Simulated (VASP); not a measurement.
# BaCuSi (P-6m2) in VASP: a series of runs, part 2 of 2

VASP 6.6.1. Earlier steps stand in the parts before.

**3. Relaxation of cell and atoms, PBE**

This run uses another cell than the first one, of 25.07 Å³/atom.

Input file INCAR:

```
ALGO = Normal
EDIFF = 1E-7
EDIFFG = -0.01
ENCUT = 600
GGA = PE
IBRION = 2
ISIF = 3
ISMEAR = 0
LASPH = T
LCHARG = F
LREAL = F
LWAVE = F
NELM = 100
NSW = 80
PREC = Accurate
SIGMA = 0.1
```

Input file KPOINTS:

```
k-points
0
Gamma
  12 12 10
```

Input file POSCAR:

```
BaCuSi
1.0
    4.2412967585      0.0000000000      0.0000000000
   -2.1206483793      3.6730707379      0.0000000000
    0.0000000000      0.0000000000      4.8269458658
Ba Si Cu
1 1 1
Direct
    0.0000000000      0.0000000000      0.0000000000
    0.6666666667      0.3333333333      0.5000000000
    0.3333333333      0.6666666667      0.5000000000
```

Potentials or basis: VASP PAW PBE potentials, release 64 (Ba_sv, Si, Cu).

Command:

```console
$ cat potpaw_PBE.64/Ba_sv/POTCAR potpaw_PBE.64/Si/POTCAR potpaw_PBE.64/Cu/POTCAR > POTCAR
$ mpirun -np 1 vasp_std > vasp.out
```

OUTCAR:

```text
EDIFF = 1E-7
   EDIFFG = -0.01
   ENCUT = 600
   GGA = PE
   IBRION = 2
   ISIF = 3
   ISMEAR = 0
   LASPH = T
   LREAL = F
   NELM = 100
   NSW = 80
   PREC = Accurate

 ion  position               nearest neighbor table
   1  0.000  0.000  0.000-   2 3.44   3 3.44   2 3.44   3 3.44   2 3.44   2 3.44   3 3.44   3 3.44
                             2 3.44   2 3.44   3 3.44   3 3.44
   2  0.667  0.333  0.500-   3 2.45   3 2.45   3 2.45   1 3.44   1 3.44   1 3.44   1 3.44   1 3.44
                             1 3.44
   3  0.333  0.667  0.500-   2 2.45   2 2.45   2 2.45   1 3.44   1 3.44   1 3.44   1 3.44   1 3.44
                             1 3.44

  LATTYP: Found a hexagonal cell.
 ALAT       =     4.2412967585
 C/A-ratio  =     1.1380825584

  Lattice vectors:

 A1 = (   4.2412967585,   0.0000000000,   0.0000000000)
 A2 = (  -2.1206483793,   3.6730707379,   0.0000000000)
 A3 = (   0.0000000000,   0.0000000000,   4.8269458658)

Analysis of symmetry for initial positions (statically):
=====================================================================
 Subroutine PRICEL returns:
 Original cell was already a primitive cell.

 Routine SETGRP: Setting up the symmetry group for a
 hexagonal supercell.

 Subroutine GETGRP returns: Found 12 space group operations
 (whereof 12 operations were pure point group operations)
 out of a pool of 24 trial point group operations.

The static configuration has the point symmetry D_3h.

Analysis of symmetry for dynamics (positions and initial velocities):
=====================================================================
 Subroutine PRICEL returns:
 Original cell was already a primitive cell.

 Routine SETGRP: Setting up the symmetry group for a
 hexagonal supercell.

 Subroutine GETGRP returns: Found 12 space group operations
 (whereof 12 operations were pure point group operations)
 out of a pool of 24 trial point group operations.
[... 132 lines left out ...]
   LEPSILON=     F    determine dielectric tensor
   LRPA    =     F    only Hartree local field effects (RPA)
 conjugate gradient relaxation of ions
 non-spin polarized calculation
 Gauss-broadening in eV      SIGMA  =   0.10
  energy-cutoff  :      600.00
  volume of cell :       75.20
 maximum number of plane-waves:      2539
 NGX is ok and might be reduce to    36
   NGX = 17   NGY = 17   NGZ = 19

--------------------------------------- Ionic step        1  -------------------------------------------

 number of electron      25.0000000 magnetization

 Free energy of the ion-electron system (eV)
  ---------------------------------------------------
  ext. energy  EPLUGINS =         0.00000000
  ---------------------------------------------------
  free energy    TOTEN  =       -11.80229410 eV

  energy without entropy =      -11.78929638  energy(sigma->0) =      -11.79579524

------------------------ aborting loop because EDIFF is reached ----------------------------------------

  FORCE on cell =-STRESS in cart. coord.  units (eV):
  Direction    XX          YY          ZZ          XY          YZ          ZX
  --------------------------------------------------------------------------------------
  -------------------------------------------------------------------------------------
  Total       -0.0684901     -0.0684901      1.4401826      0.0000000     -0.0000000      0.0000000
  in kB       -1.4592775     -1.4592775     30.6851147      0.0000000     -0.0000000      0.0000000
  external PRESSURE =       9.2555199 kB  Pullay stress =       0.0000000 kB
[... 246 lines left out ...]
--------------------------------------- Ionic step        8  -------------------------------------------

 number of electron      24.9999990 magnetization

 Free energy of the ion-electron system (eV)
  ---------------------------------------------------
  ext. energy  EPLUGINS =         0.00000000
  ---------------------------------------------------
  free energy    TOTEN  =       -11.83615326 eV

  energy without entropy =      -11.82518741  energy(sigma->0) =      -11.83067033

 E-fermi :   3.8215     XC(G=0):  -9.4911

 val. band max:        3.8208628497   @ k =   0.0833   0.0833   0.1000
 cond. band min:       3.8257524173   @ k =   0.1667   0.0000   0.4000
 fundamental gap:      0.0048895676
 Fermi energy:         3.8215448245

 k-point     1 :       0.0000    0.0000    0.0000
  band No.  band energies     occupation
      1     -23.6980      2.00000
      2      -8.9119      2.00000
      3      -8.6916      2.00000
      4      -8.6916      2.00000
      5      -4.3644      2.00000
      6       0.4921      2.00000
[... 433 lines left out ...]
      3      -8.8213      2.00000
      4      -8.8111      2.00000
      5      -3.2902      2.00000
      6       0.1522      2.00000
[... 8 lines left out ...]
     15       7.1823      0.00000
     16       7.5038      0.00000

 [... further k-points ...]

------------------------ aborting loop because EDIFF is reached ----------------------------------------

  FORCE on cell =-STRESS in cart. coord.  units (eV):
  Direction    XX          YY          ZZ          XY          YZ          ZX
  --------------------------------------------------------------------------------------
  -------------------------------------------------------------------------------------
  Total       -0.0155647     -0.0155647     -0.0050651      0.0000000      0.0000000      0.0000000
  in kB       -0.3247826     -0.3247826     -0.1056920      0.0000000      0.0000000      0.0000000
  external PRESSURE =      -0.2517524 kB  Pullay stress =       0.0000000 kB
[... 18 lines left out ...]
  FREE ENERGIE OF THE ION-ELECTRON SYSTEM (eV)
  ---------------------------------------------------
  free  energy   TOTEN  =       -11.8361532595 eV

  energy  without entropy=      -11.8251874088  energy(sigma->0) =      -11.83067033

 reached required accuracy - stopping structural energy minimisation
```

OSZICAR:

```text
N       E                     dE             d eps       ncg     rms          rms(c)
DAV:   1     0.172673650095E+03    0.17267E+03   -0.11924E+04  3648   0.179E+03
DAV:   2     0.435753384590E+00   -0.17224E+03   -0.16836E+03  4344   0.320E+02
DAV:   3    -0.137065757195E+02   -0.14142E+02   -0.13894E+02  5008   0.959E+01
DAV:   4    -0.141763095662E+02   -0.46973E+00   -0.46901E+00  5312   0.164E+01
[... 87 lines left out ...]
DAV:   4    -0.118361585854E+02    0.33492E-04   -0.30887E-04  4920   0.128E-01    0.200E-02
DAV:   5    -0.118361529848E+02    0.56006E-05   -0.20567E-05  5592   0.931E-02    0.103E-02
DAV:   6    -0.118361529346E+02    0.50130E-07   -0.46166E-06  6008   0.304E-02    0.383E-03
DAV:   7    -0.118361532260E+02   -0.29140E-06   -0.13937E-06  5632   0.257E-02    0.123E-03
DAV:   8    -0.118361532595E+02   -0.33490E-07   -0.12763E-07  2640   0.605E-03
   8 F= -.11836153E+02 E0= -.11830670E+02  d E =-.399067E-04
```

Run time: 6.1 min. Hardware: 1 thread of Intel Xeon 6975P-C (Granite Rapids), shared host; peak memory 0.4 GiB.

Results:

| Quantity | Value |
| --- | --- |
| Free energy | -11.8362 eV |
| Relaxed volume | 25.59 Å³/atom |
| Relaxed cell | a = 4.193 Å, b = 4.193 Å, c = 5.043 Å, α = 90.00°, β = 90.00°, γ = 120.00° |
| Space group after relaxing (to 0.1 Å) | P-6m2 (No. 187) |
| Energy gained by relaxing | 11.3 meV/atom |
| Ionic steps | 8 |
| Pressure after relaxing | 0.0 GPa |
| Band gap on the k mesh | zero (an odd number of electrons rules out a gap without spin polarisation) |

The path:
```csv
step,energy change (eV),largest force (eV/Å),pressure (GPa),volume (Å³)
1,0.0000,0.0000,0.93,75.20
2,-0.0236,0.0000,-0.09,76.77
3,-0.0285,0.0000,-0.90,78.17
4,-0.0287,0.0000,-0.75,77.91
5,-0.0338,0.0000,-0.04,76.83
6,-0.0338,0.0000,-0.06,76.86
7,-0.0338,0.0000,-0.07,76.88
8,-0.0339,0.0000,-0.03,76.78
```

Final structure:
```cif
data_structure
_symmetry_space_group_name_H-M 'P 1'
_symmetry_Int_Tables_number 1
_cell_length_a 4.1929
_cell_length_b 4.1929
_cell_length_c 5.0430
_cell_angle_alpha 90.000
_cell_angle_beta 90.000
_cell_angle_gamma 120.000
_cell_volume 76.78
loop_
_atom_site_label
_atom_site_type_symbol
_atom_site_fract_x
_atom_site_fract_y
_atom_site_fract_z
_atom_site_occupancy
Ba1 Ba 0.00000 0.00000 0.00000 1
Si1 Si 0.66667 0.33333 0.50000 1
Cu1 Cu 0.33333 0.66667 0.50000 1
```

Caveat: spin-orbit coupling is left out, which moves the levels of the heavy elements.
